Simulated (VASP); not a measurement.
# TiAs (P6_3/mmc) in VASP: single point with PBEsol

Aim: the single point of TiAs with PBEsol.

Everything below comes from runs of VASP 6.6.1. Logs are shortened: lines on timing, memory, paths and dates and some standing lists are left out, and cuts for length are marked.

**1. The cell of the first run**

It takes space group P6_3/mmc (No. 194, hexagonal). The conventional cell has a = 3.680 Å, b = 3.680 Å, c = 6.024 Å, α = 90.00°, β = 90.00°, γ = 120.00°. Ti (site symmetry -3m) has 6 As at 2.60 Å and 2 Ti at 3.01 Å within 3.4 Å. Within 3.4 Å of As (site symmetry -6m2) lie 6 Ti at 2.60 Å.

**2. Single point, PBEsol**

The input, INCAR:

```
SYSTEM = TiAs
ALGO     = Normal         ! electronic algorithm
EDIFF    = 1E-6           ! SCF threshold, eV
ENCUT    = 500            ! plane-wave cutoff, eV
GGA      = PS             ! functional
GGA_COMPAT= .False.      
ISIF     = 2              ! what is computed and relaxed
ISMEAR   = -1             ! smearing method
LASPH    = .True.         ! aspherical terms in the spheres
LCHARG   = .True.         ! write CHGCAR
LELF     = .True.         ! ELF
LREAL    = .False.        ! projectors in reciprocal space
LVHAR    = .True.       
LWAVE    = .False.        ! write WAVECAR
NBANDS   = 82             ! bands
NELM     = 120            ! most SCF steps
PREC     = Accurate       ! precision mode
SIGMA    = 0.1            ! smearing width, eV
```

The input, KPOINTS:

```
k-points
0
Gamma
  2 2 3
  0 0 0
```

The input, POSCAR:

```
TiAs
1.0
    7.3603750050      0.0000000000      0.0000000000
   -3.6801875025      6.3742717357      0.0000000000
    0.0000000000      0.0000000000      6.0236670400
Ti As
8 8
Direct
    0.0000000000      0.0000000000      0.5000000000
    0.0000000000      0.0000000000      0.0000000000
    0.0000000000      0.5000000000      0.5000000000
    0.0000000000      0.5000000000      0.0000000000
    0.5000000000      0.0000000000      0.5000000000
    0.5000000000      0.0000000000      0.0000000000
    0.5000000000      0.5000000000      0.5000000000
    0.5000000000      0.5000000000      0.0000000000
    0.3333333333      0.1666666667      0.7500000000
    0.1666666667      0.3333333333      0.2500000000
    0.3333333333      0.6666666667      0.7500000000
    0.1666666667      0.8333333333      0.2500000000
    0.8333333333      0.1666666667      0.7500000000
    0.6666666667      0.3333333333      0.2500000000
    0.8333333333      0.6666666667      0.7500000000
    0.6666666667      0.8333333333      0.2500000000
```

Potentials or basis: VASP PAW PBE potentials, release 64 (Ti_sv, As).

Launch:

```sh
$ cat potpaw_PBE.64/Ti_sv/POTCAR potpaw_PBE.64/As/POTCAR > POTCAR
$ mpirun -np 1 vasp_std > vasp.out
```

OUTCAR:

```text
SYSTEM = TiAs
   EDIFF = 1E-6
   ENCUT = 500
   GGA = PS
   ISIF = 2
   ISMEAR = -1
   LASPH = .True.
   LREAL = .False.
   NELM = 120
   PREC = Accurate

 ion  position               nearest neighbor table
   1  0.000  0.000  0.500-  10 2.60  15 2.60   9 2.60  16 2.60  12 2.60  13 2.60
   2  0.000  0.000  0.000-  10 2.60  15 2.60   9 2.60  16 2.60  12 2.60  13 2.60
   3  0.000  0.500  0.500-  12 2.60  13 2.60  11 2.60  14 2.60  10 2.60  15 2.60
   4  0.000  0.500  0.000-  12 2.60  13 2.60  11 2.60  14 2.60  10 2.60  15 2.60
   5  0.500  0.000  0.500-  11 2.60  14 2.60  13 2.60  12 2.60   9 2.60  16 2.60
   6  0.500  0.000  0.000-  11 2.60  14 2.60  13 2.60  12 2.60   9 2.60  16 2.60
[... 8 lines left out ...]
  15  0.833  0.667  0.750-   1 2.60   2 2.60   7 2.60   8 2.60   3 2.60   4 2.60
  16  0.667  0.833  0.250-   7 2.60   8 2.60   1 2.60   2 2.60   5 2.60   6 2.60

  LATTYP: Found a hexagonal cell.
 ALAT       =     7.3603750050
 C/A-ratio  =     0.8183913233

  Lattice vectors:

 A1 = (   7.3603750050,   0.0000000000,   0.0000000000)
 A2 = (  -3.6801875025,   6.3742717357,   0.0000000000)
 A3 = (   0.0000000000,   0.0000000000,   6.0236670400)

Analysis of symmetry for initial positions (statically):
=====================================================================
 Subroutine PRICEL returns following result:

  LATTYP: Found a hexagonal cell.
 ALAT       =     3.6801875025
 C/A-ratio  =     1.6367826465

  Lattice vectors:

 A1 = (   3.6801875025,   0.0000000000,   0.0000000000)
 A2 = (  -1.8400937512,   3.1871358678,   0.0000000000)
 A3 = (   0.0000000000,   0.0000000000,   6.0236670400)

   4 primitive cells build up your supercell.

 Routine SETGRP: Setting up the symmetry group for a
 hexagonal supercell.

 Subroutine GETGRP returns: Found 24 space group operations
 (whereof 12 operations were pure point group operations)
 out of a pool of 24 trial point group operations.

The static configuration has the point symmetry D_3d.
 The point group associated with its full space group is D_6h.

Analysis of symmetry for dynamics (positions and initial velocities):
=====================================================================
 Subroutine PRICEL returns following result:

  LATTYP: Found a hexagonal cell.
 ALAT       =     3.6801875025
 C/A-ratio  =     1.6367826465

  Lattice vectors:

 A1 = (   3.6801875025,   0.0000000000,   0.0000000000)
 A2 = (  -1.8400937512,   3.1871358678,   0.0000000000)
 A3 = (   0.0000000000,   0.0000000000,   6.0236670400)

   4 primitive cells build up your supercell.

 Routine SETGRP: Setting up the symmetry group for a
 hexagonal supercell.

 Subroutine GETGRP returns: Found 24 space group operations
 (whereof 12 operations were pure point group operations)
 out of a pool of 24 trial point group operations.

The dynamic configuration has the point symmetry D_3d.
 The point group associated with its full space group is D_6h.

 Subroutine INISYM returns: Found 24 space group operations
 (whereof 12 operations are pure point group operations),
 and found     4 'primitive' translations

----------------------------------------------------------------------------------------

                                     Primitive cell

  volume of cell :      70.6531

  direct lattice vectors                    reciprocal lattice vectors
     3.680187502  0.000000000  0.000000000     0.271725286  0.156880667  0.000000000
    -1.840093751  3.187135868  0.000000000     0.000000000  0.313761334  0.000000000
     0.000000000  0.000000000  6.023667040     0.000000000  0.000000000  0.166011832

  length of vectors
     3.680187502  3.680187502  6.023667040     0.313761334  0.313761334  0.166011832

  position of ions in fractional coordinates (direct lattice)
     0.000000000  0.000000000  0.500000000
     0.000000000  0.000000000  0.000000000
     0.666666667  0.333333333  0.750000000
     0.333333333  0.666666667  0.250000000

  ion indices of the primitive-cell ions
   primitive index   ion index
                 1           1
                 2           2
                 3          13
                 4          12

----------------------------------------------------------------------------------------

 KPOINTS: k-points

Automatic generation of k-mesh.
 Grid dimensions read from file:
 generate k-points for:    2    2    3

 Generating k-lattice:

  Cartesian coordinates                     Fractional coordinates (reciprocal lattice)
     0.067931321  0.039220167  0.000000000     0.500000000  0.000000000  0.000000000
     0.000000000  0.078440333  0.000000000     0.000000000  0.500000000  0.000000000
     0.000000000  0.000000000  0.055337277     0.000000000  0.000000000  0.333333333

  Length of vectors
     0.078440333  0.078440333  0.055337277

  Shift w.r.t. Gamma in fractional coordinates (k-lattice)
     0.000000000  0.000000000  0.000000000

 Subroutine IBZKPT returns following result:
 ===========================================

 Found      4 irreducible k-points:

 Following reciprocal coordinates:
            Coordinates               Weight
  0.000000  0.000000  0.000000      1.000000
  0.500000  0.000000  0.000000      3.000000
  0.000000  0.000000  0.333333      2.000000
  0.500000  0.000000  0.333333      6.000000
   k-points           NKPTS =      4   k-points in BZ     NKDIM =      4   number of bands    NBANDS=     82
   number of dos      NEDOS =    301   number of ions     NIONS =     16
   total plane-waves  NPLWV = 139968
   dimension x,y,z NGX =    54 NGY =   54 NGZ =   48
   dimension x,y,z NGXF=   108 NGYF=  108 NGZF=   96
   ions per type =               8   8
   NGX,Y,Z   is equivalent  to a cutoff of  12.20, 12.20, 13.25 a.u.
   NGXF,Y,Z  is equivalent  to a cutoff of  24.39, 24.39, 26.49 a.u.
 SYSTEM =  TiAs
   PREC   = accura    normal or accurate (medium, high low for compatibility)
   ISTART =      0    job   : 0-new  1-cont  2-samecut
   ICHARG =      2    charge: 1-file 2-atom 10-const
   ISPIN  =      1    spin polarized calculation?
   LNONCOLLINEAR =      F non collinear calculations
   LSORBIT =      F    spin-orbit coupling
   LASPH  =      T    aspherical Exc in radial PAW
   ENCUT  =  500.0 eV  36.75 Ry    6.06 a.u.  13.42 13.42 10.98*2*pi/ulx,y,z
   NELM   =    120;   NELMIN=  2; NELMDL= -5     # of ELM steps
   EDIFF  = 0.1E-05   stopping-criterion for ELM
   LREAL  =      F    real-space projection
   EDIFFG = 0.1E-04   stopping-criterion for IOM
   NSW    =      0    number of steps for IOM
   IBRION =     -1    ionic relax: 0-MD 1-quasi-New 2-CG
   NFREE  =      0    steps in history (QN), initial steepest desc. (CG)
   ISIF   =      2    stress and relaxation
   ISYM   =      2    0-nonsym 1-usesym 2-fastsym
   POTIM  = 0.5000    time-step for ionic-motion
   TEBEG  =    0.0;   TEEND  =   0.0 temperature during run
   PSTRESS=    0.0 pullay stress
   NELECT =     136.0000    total number of electrons
   NUPDOWN=      -1.0000    fix difference up-down
   EMIN   =  10.00;   EMAX   =-10.00  energy-range for DOS
   EFERMI =   0.00;   METHOD = LEGACY
   ISMEAR =    -1;   SIGMA  =   0.10  broadening in eV -4-tet -1-fermi 0-gaus
   EFERMI_NEDOS =   21; number of points for ismear=-14 and -15
   IALGO  =     38    algorithm
   IMIX   =      4    mixing-type and parameters
     AMIX     =   0.40;   BMIX     =  1.00
     AMIX_MAG =   1.60;   BMIX_MAG =  1.00
  volume/ion in A,a.u.               =      17.66       119.20
  Fermi-wavevector in a.u.,A,eV,Ry     =   1.282894  2.424317 22.392686  1.645816
  Thomas-Fermi vector in A             =   2.415178
   LORBIT       =      0    0 simple, 1 ext, 2 COOP (PROOUT), +10 PAW based schemes
   GGA     = PS    functional components
   LHFCALC =     F    Hartree Fock is set to
   AEXX    =    0.0000 exact exchange contribution
   IVDW    =     0    specifies the selected vdW correction
   LEPSILON=     F    determine dielectric tensor
   LRPA    =     F    only Hartree local field effects (RPA)
 non-spin polarized calculation
  energy-cutoff  :      500.00
  volume of cell :      282.61
 maximum number of plane-waves:      7227
 NGX is ok and might be reduce to    54
   NGX = 27   NGY = 27   NGZ = 21

 number of electron     135.9999983 magnetization

 Free energy of the ion-electron system (eV)
  ---------------------------------------------------
  ext. energy  EPLUGINS =         0.00000000
  ---------------------------------------------------
  free energy    TOTEN  =      -122.95144386 eV

  energy without entropy =     -122.47195961  energy(sigma->0) =     -122.71170173

 E-fermi :   7.5676     XC(G=0): -11.2249

 val. band max:        7.5069096723   @ k =   0.5000   0.0000   0.3333
 cond. band min:       7.6083682099   @ k =   0.0000   0.0000   0.3333
 fundamental gap:      0.1014585376
 Fermi energy:         7.5675835920

 k-point     1 :       0.0000    0.0000    0.0000
  band No.  band energies     occupation
      1     -49.5562      2.00000
      2     -49.5514      2.00000
      3     -49.5514      2.00000
      4     -49.5514      2.00000
      5     -49.5277      2.00000
      6     -49.5232      2.00000
[... 72 lines left out ...]
     79       8.6121      0.00006
     80       8.6125      0.00006

 k-point     2 :       0.5000    0.0000    0.0000
  band No.  band energies     occupation
      1     -49.5538      2.00000
      2     -49.5538      2.00000
      3     -49.5513      2.00000
      4     -49.5513      2.00000
      5     -49.5254      2.00000
      6     -49.5254      2.00000
[... 72 lines left out ...]
     79       8.6480      0.00004
     80       8.6481      0.00004

 k-point     3 :       0.0000    0.0000    0.3333
  band No.  band energies     occupation
      1     -49.5491      2.00000
      2     -49.5443      2.00000
      3     -49.5443      2.00000
      4     -49.5443      2.00000
      5     -49.5348      2.00000
      6     -49.5302      2.00000
[... 72 lines left out ...]
     79       8.8159      0.00001
     80       8.8169      0.00001

 k-point     4 :       0.5000    0.0000    0.3333
  band No.  band energies     occupation
      1     -49.5467      2.00000
      2     -49.5467      2.00000
      3     -49.5443      2.00000
      4     -49.5443      2.00000
      5     -49.5325      2.00000
      6     -49.5325      2.00000
[... 72 lines left out ...]
     79       8.8140      0.00001
     80       8.8149      0.00001
 [bands above 80 left out]

------------------------ aborting loop because EDIFF is reached ----------------------------------------

  FORCE on cell =-STRESS in cart. coord.  units (eV):
  Direction    XX          YY          ZZ          XY          YZ          ZX
  --------------------------------------------------------------------------------------
  -------------------------------------------------------------------------------------
  Total       -6.1373085     -6.1373085     -4.3676147      0.0000000      0.0000000     -0.0000000
  in kB      -34.7934153    -34.7934153    -24.7607288      0.0000000      0.0000000     -0.0000000
  external PRESSURE =     -31.4491865 kB  Pullay stress =       0.0000000 kB

 VOLUME and BASIS-vectors are now :
 -----------------------------------------------------------------------------
  energy-cutoff  :      500.00
  volume of cell :      282.61
      direct lattice vectors                 reciprocal lattice vectors
     7.360375005  0.000000000  0.000000000     0.135862643  0.078440333  0.000000000
    -3.680187502  6.374271736  0.000000000     0.000000000  0.156880667  0.000000000
     0.000000000  0.000000000  6.023667040     0.000000000  0.000000000  0.166011832

 POSITION                                       TOTAL-FORCE (eV/Angst)
 -----------------------------------------------------------------------------------
      0.00000      0.00000      3.01183         0.000000     -0.000000      0.000000
      0.00000      0.00000      0.00000         0.000000     -0.000000      0.000000
     -1.84009      3.18714      3.01183         0.000000     -0.000000     -0.000000
     -1.84009      3.18714      0.00000         0.000000     -0.000000     -0.000000
      3.68019      0.00000      3.01183         0.000000     -0.000000     -0.000000
      3.68019      0.00000      0.00000         0.000000     -0.000000     -0.000000
[... 8 lines left out ...]
      3.68019      4.24951      4.51775        -0.000000     -0.000000     -0.000000
      1.84009      5.31189      1.50592        -0.000000      0.000000     -0.000000
 -----------------------------------------------------------------------------------
    total drift:                                0.000000     -0.000000     -0.000000

  FREE ENERGIE OF THE ION-ELECTRON SYSTEM (eV)
  ---------------------------------------------------
  free  energy   TOTEN  =      -122.9514438568 eV

  energy  without entropy=     -122.4719596086  energy(sigma->0) =     -122.71170173
```

It took 5.1 min on 1 thread of AMD EPYC 7R43 (Zen 3), shared host; peak memory 0.31 GiB.

Results:

| Item | Value |
| --- | --- |
| Free energy | -122.9514 eV |
| Pressure | -3.1 GPa |
| Band gap on the k mesh | zero (bands 68 and 69 overlap by 0.13 eV) |

Levels at points of the mesh, in eV from the Fermi level:
```tsv
k point	band 64	band 65	band 66	band 67	band 68	band 69	band 70	band 71	band 72	band 73
(0.00, 0.00, 0.00)	-1.47	-1.39	-0.25	-0.25	-0.09	-0.09	0.54	0.54	0.54	0.75
(0.50, 0.00, 0.00)	-1.35	-1.23	-1.23	-0.24	-0.24	0.44	0.44	0.82	0.82	0.90
```

Caveat: the k points lie up to 0.49 Å⁻¹ apart; the PAW data sets were made with another functional, which shifts forces and pressure a little.
